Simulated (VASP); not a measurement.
# VSn7O16 (a cell with a defect) in VASP: single point with PBEsol+U

Aim: the single point of VSn7O16 (a cell with a defect) with PBEsol+U.

All numbers are computed with VASP 6.6.1; they aren't measurements. Logs are shortened: lines on timing, memory, paths and dates and some standing lists are left out, and cuts for length are marked.

### 1 The structure

The cell holds a defect, 24 atoms: a = 9.475 Å, b = 6.700 Å, c = 7.941 Å, α = 65.05°, β = 53.37°, γ = 45.00°.

### 2 Single point, PBEsol+U

INCAR

```
PREC = Accurate ; ENCUT = 450
EDIFF = 1E-5 ; ISMEAR = 0
SIGMA = 0.03 ; LREAL = Auto
LASPH = True ; NELM = 120
ALGO = Normal ; ISIF = 2
LWAVE = False ; LCHARG = False
LMAXMIX = 4 ; LDAU = True
LDAUTYPE = 2 ; LDAUL = 2 -1 -1
LDAUU = 3 0 0 ; LDAUJ = 0 0 0
LDAUPRINT = 1 ; GGA = PS
NBANDS = 122 ; LORBIT = 11
KPAR = 4
```

KPOINTS

```
Automatic mesh
0
Gamma
  3 3 2
```

POSCAR

```
VSn7O16
1.0
    9.4747000000      0.0000000000      0.0000000000
    4.7373500000      4.7373500000      0.0000000000
    4.7373500000      0.0000000000      6.3728000000
V Sn O
1 7 16
Direct
    0.0000000000      0.0000000000      0.0000000000
    0.2500000000      0.0000000000      0.5000000000
    0.5000000000      0.0000000000      0.0000000000
    0.7500000000      0.0000000000      0.5000000000
    0.8750000000      0.5000000000      0.2500000000
    0.1250000000      0.5000000000      0.7500000000
    0.3750000000      0.5000000000      0.2500000000
    0.6250000000      0.5000000000      0.7500000000
    0.0000000000      0.3056200000      0.0000000000
    0.2500000000      0.3056200000      0.5000000000
    0.5000000000      0.3056200000      0.0000000000
    0.7500000000      0.3056200000      0.5000000000
    0.5693800000      0.8056200000      0.2500000000
    0.8193800000      0.8056200000      0.7500000000
    0.0693800000      0.8056200000      0.2500000000
    0.3193800000      0.8056200000      0.7500000000
    0.0000000000      0.6943800000      0.0000000000
    0.2500000000      0.6943800000      0.5000000000
    0.5000000000      0.6943800000      0.0000000000
    0.7500000000      0.6943800000      0.5000000000
    0.1806200000      0.1943800000      0.2500000000
    0.4306200000      0.1943800000      0.7500000000
    0.6806200000      0.1943800000      0.2500000000
    0.9306200000      0.1943800000      0.7500000000
```

Potentials or basis: VASP PAW PBE potentials, release 64 (V_sv, Sn_d, O).

Launch:

```console
$ cat potpaw_PBE.64/V_sv/POTCAR potpaw_PBE.64/Sn_d/POTCAR potpaw_PBE.64/O/POTCAR > POTCAR
$ mpirun -np 4 vasp_std > vasp.out
```

OUTCAR:

```text
PREC = Accurate
   ENCUT = 450
   EDIFF = 1E-5
   ISMEAR = 0
   LREAL = Auto
   LASPH = True
   NELM = 120
   ISIF = 2
   GGA = PS
   LORBIT = 11

 ion  position               nearest neighbor table
   1  0.000  0.000  0.000-   9 2.05  17 2.05  16 2.06  15 2.06  23 2.06  24 2.06   4 3.19   2 3.19

   2  0.250  0.000  0.500-  10 2.05  18 2.05  16 2.06  13 2.06  21 2.06  24 2.06   1 3.19   3 3.19
                             6 3.71   5 3.71   7 3.71   8 3.71   6 3.71   7 3.71   8 3.71   5 3.71
   3  0.500  0.000  0.000-  11 2.05  19 2.05  14 2.06  13 2.06  21 2.06  22 2.06   2 3.19   4 3.19
                             7 3.71   6 3.71   8 3.71   5 3.71   5 3.71   7 3.71   8 3.71   6 3.71
   4  0.750  0.000  0.500-  12 2.05  20 2.05  15 2.06  14 2.06  22 2.06  23 2.06   3 3.19   1 3.19
                             8 3.71   7 3.71   5 3.71   6 3.71   5 3.71   6 3.71   8 3.71   7 3.71
   5  0.875  0.500  0.250-  13 2.05  21 2.05   9 2.06  17 2.06  20 2.06  12 2.06   8 3.19   6 3.19
                             3 3.71   4 3.71   2 3.71   2 3.71   4 3.71   3 3.71
   6  0.125  0.500  0.750-  14 2.05  22 2.05   9 2.06  17 2.06  18 2.06  10 2.06   5 3.19   7 3.19
                             4 3.71   2 3.71   3 3.71   2 3.71   3 3.71   4 3.71
   7  0.375  0.500  0.250-  15 2.05  23 2.05  10 2.06  18 2.06  19 2.06  11 2.06   6 3.19   8 3.19
                             2 3.71   3 3.71   4 3.71   3 3.71   4 3.71   2 3.71
   8  0.625  0.500  0.750-  16 2.05  24 2.05  11 2.06  19 2.06  20 2.06  12 2.06   7 3.19   5 3.19
                             2 3.71   3 3.71   4 3.71   4 3.71   3 3.71   2 3.71
   9  0.000  0.306  0.000-   1 2.05   5 2.06   6 2.06
  10  0.250  0.306  0.500-   2 2.05   6 2.06   7 2.06
  11  0.500  0.306  0.000-   3 2.05   7 2.06   8 2.06
  12  0.750  0.306  0.500-   4 2.05   5 2.06   8 2.06
  13  0.569  0.806  0.250-   5 2.05   3 2.06   2 2.06
  14  0.819  0.806  0.750-   6 2.05   4 2.06   3 2.06
[... 8 lines left out ...]
  23  0.681  0.194  0.250-   7 2.05   4 2.06   1 2.06
  24  0.931  0.194  0.750-   8 2.05   2 2.06   1 2.06

  LATTYP: Found a body centered tetragonal cell.
 ALAT       =     6.6996246197
 C/A-ratio  =     1.9024349458

  Lattice vectors:

 A1 = (   0.0000000000,  -4.7373500000,  -6.3728000000)
 A2 = (   0.0000000000,   4.7373500000,  -6.3728000000)
 A3 = (   4.7373500000,   0.0000000000,   6.3728000000)

Analysis of symmetry for initial positions (statically):
=====================================================================
 Subroutine PRICEL returns:
 Original cell was already a primitive cell.

 Routine SETGRP: Setting up the symmetry group for a
 body centered tetragonal supercell.

 Subroutine GETGRP returns: Found  8 space group operations
[... 239 lines left out ...]
  o =  0.2877  v =  0.0000  0.0000  0.0000  0.0000  0.0000 -0.8062 -0.0000  0.5916  0.0000  0.0000      0.0000  0.0000  0.0000  0.0000  0.0000  0.0000  0.0000  0.0000  0.0000  0.0000
  o =  0.2877  v = -0.8062 -0.0000  0.5916  0.0000  0.0000  0.0000  0.0000  0.0000  0.0000  0.0000      0.0000  0.0000  0.0000  0.0000  0.0000  0.0000  0.0000  0.0000  0.0000  0.0000
  o =  0.4913  v =  0.0000  0.0000  0.0000  0.0000  0.0000 -0.5916  0.0000 -0.8062 -0.0000 -0.0000      0.0000  0.0000  0.0000  0.0000  0.0000  0.0000  0.0000  0.0000  0.0000  0.0000
  o =  0.4913  v = -0.5916  0.0000 -0.8062 -0.0000 -0.0000  0.0000  0.0000  0.0000  0.0000  0.0000      0.0000  0.0000  0.0000  0.0000  0.0000  0.0000  0.0000  0.0000  0.0000  0.0000

 number of electron     207.0000013 magnetization

 Free energy of the ion-electron system (eV)
  ---------------------------------------------------
  ext. energy  EPLUGINS =         0.00000000
  ---------------------------------------------------
  free energy    TOTEN  =      -161.88285645 eV

  energy without entropy =     -161.87495855  energy(sigma->0) =     -161.87890750

 E-fermi :   6.7432     XC(G=0): -11.4794

 val. band max:        6.7331923809   @ k =   0.3333   0.0000   0.0000
 cond. band min:       6.7446243250   @ k =  -0.3333   0.3333  -0.0000
 fundamental gap:      0.0114319440
 Fermi energy:         6.7432478656

 k-point     1 :       0.0000    0.0000    0.0000
  band No.  band energies     occupation
      1     -59.3933      2.00000
      2     -33.7301      2.00000
      3     -33.0802      2.00000
      4     -32.8912      2.00000
      5     -15.3216      2.00000
      6     -15.1210      2.00000
[... 1169 lines left out ...]
    114      11.5269      0.00000
    115      12.0942      0.00000
 [bands above 115 left out]

------------------------ aborting loop because EDIFF is reached ----------------------------------------

  FORCE on cell =-STRESS in cart. coord.  units (eV):
  Direction    XX          YY          ZZ          XY          YZ          ZX
  --------------------------------------------------------------------------------------
  -------------------------------------------------------------------------------------
  Total       -1.7126300     -1.7126300     -0.3844652     -1.1013529      0.0000000      0.0000000
  in kB       -9.5927450     -9.5927450     -2.1534578     -6.1688732      0.0000000      0.0000000
  external PRESSURE =      -7.1129826 kB  Pullay stress =       0.0000000 kB

 VOLUME and BASIS-vectors are now :
 -----------------------------------------------------------------------------
  energy-cutoff  :      450.00
  volume of cell :      286.04
      direct lattice vectors                 reciprocal lattice vectors
     9.474700000  0.000000000  0.000000000     0.105544239 -0.105544239 -0.078458448
     4.737350000  4.737350000  0.000000000     0.000000000  0.211088478  0.000000000
     4.737350000  0.000000000  6.372800000     0.000000000  0.000000000  0.156916897

 POSITION                                       TOTAL-FORCE (eV/Angst)
 -----------------------------------------------------------------------------------
      0.00000      0.00000      0.00000         0.000000      0.000000      0.000000
      4.73735      0.00000      3.18640        -0.000000      0.000000      0.197143
      4.73735      0.00000      0.00000         0.000000      0.000000      0.000000
      9.47470      0.00000      3.18640         0.000000      0.000000     -0.197143
     11.84337      2.36868      1.59320         0.000000      0.000000      0.176284
      7.10603      2.36868      4.77960        -0.000000      0.000000     -0.176284
[... 16 lines left out ...]
      8.55385      0.92085      1.59320         0.851024     -0.851024     -1.362100
     13.29120      0.92085      4.77960         0.851024     -0.851024      1.362100
 -----------------------------------------------------------------------------------
    total drift:                                0.000000      0.000000      0.000000

  FREE ENERGIE OF THE ION-ELECTRON SYSTEM (eV)
  ---------------------------------------------------
  free  energy   TOTEN  =      -161.8828564461 eV

  energy  without entropy=     -161.8749585503  energy(sigma->0) =     -161.87890750

 total charge

# of ion       s       p       d       tot
------------------------------------------
    1        2.238   6.238   2.600  11.076
    2        0.890   1.109  10.393  12.392
    3        0.885   1.116  10.393  12.394
    4        0.890   1.109  10.393  12.392
    5        0.887   1.114  10.391  12.392
    6        0.887   1.114  10.391  12.392
[... 16 lines left out ...]
   23        1.567   3.460   0.000   5.027
   24        1.567   3.460   0.000   5.027
--------------------------------------------------
tot         33.517  69.789  75.341 178.647
```

Run time: 2.3 min. Hardware: 4 MPI ranks of Intel Xeon 6975P-C (Granite Rapids), shared host; peak memory 0.53 GiB.

What came out:

* Free energy: -161.8829 eV
* Largest force: 1.966 eV/Å
* Band gap on the k mesh: none (metal or under the smearing width)
* Valence electrons inside the program's atomic spheres: V 11.08; Sn 12.39; O 5.03, 5.07

Forces on the atoms (eV/Å):
```
V    0.000  0.000  0.000
Sn   0.000  0.000  0.197
Sn   0.000  0.000  0.000
Sn   0.000  0.000 -0.197
Sn   0.000  0.000  0.176
Sn   0.000  0.000 -0.176
Sn   0.000  0.000 -0.248
Sn   0.000  0.000  0.248
O   -1.390 -1.390  0.000
O   -0.004 -0.004  0.053
O   -0.052 -0.052  0.000
O   -0.004 -0.004 -0.053
O    0.045 -0.045 -0.047
O    0.045 -0.045  0.047
O   -0.851  0.851 -1.362
O   -0.851  0.851  1.362
O    1.390  1.390  0.000
O    0.004  0.004  0.053
O    0.052  0.052  0.000
O    0.004  0.004 -0.053
O   -0.045  0.045 -0.047
O   -0.045  0.045  0.047
O    0.851 -0.851 -1.362
O    0.851 -0.851  1.362
```

Levels at points of the mesh, in eV from the Fermi level:
| k point | band 100 | band 101 | band 102 | band 103 | band 104 | band 105 | band 106 | band 107 |
| --- | --- | --- | --- | --- | --- | --- | --- | --- |
| (0.00, 0.00, 0.00) | -1.90 | -1.85 | -1.80 | -1.09 | 0.05 | 0.52 | 0.83 | 1.04 |
| (0.00, 0.00, 0.50) | -1.88 | -1.86 | -1.59 | -1.58 | -0.15 | 0.88 | 1.02 | 1.61 |

Eigenvalues of the final occupation matrices:
| site | spin | trace | eigenvalues |
| --- | --- | --- | --- |
| site 1 d | 1 | 1.31 | 0.14 0.14 0.26 0.29 0.49 |
| site 1 d | 2 | 1.31 | 0.14 0.14 0.26 0.29 0.49 |

Caveat: the k mesh is coarse (spacing up to 0.49 Å⁻¹), so the values aren't converged; the cutoff is under 1.25 times the usual one of these potentials, so pressure, stress and relaxed cells hold a basis-set (Pulay) error; the PAW data sets were made with another functional, which shifts forces and pressure a little; an odd number of electrons without spin polarisation forces a metal; a magnetic or distorted state may lie lower; the run has no spin polarisation; U without spin polarisation on a metal has little footing.
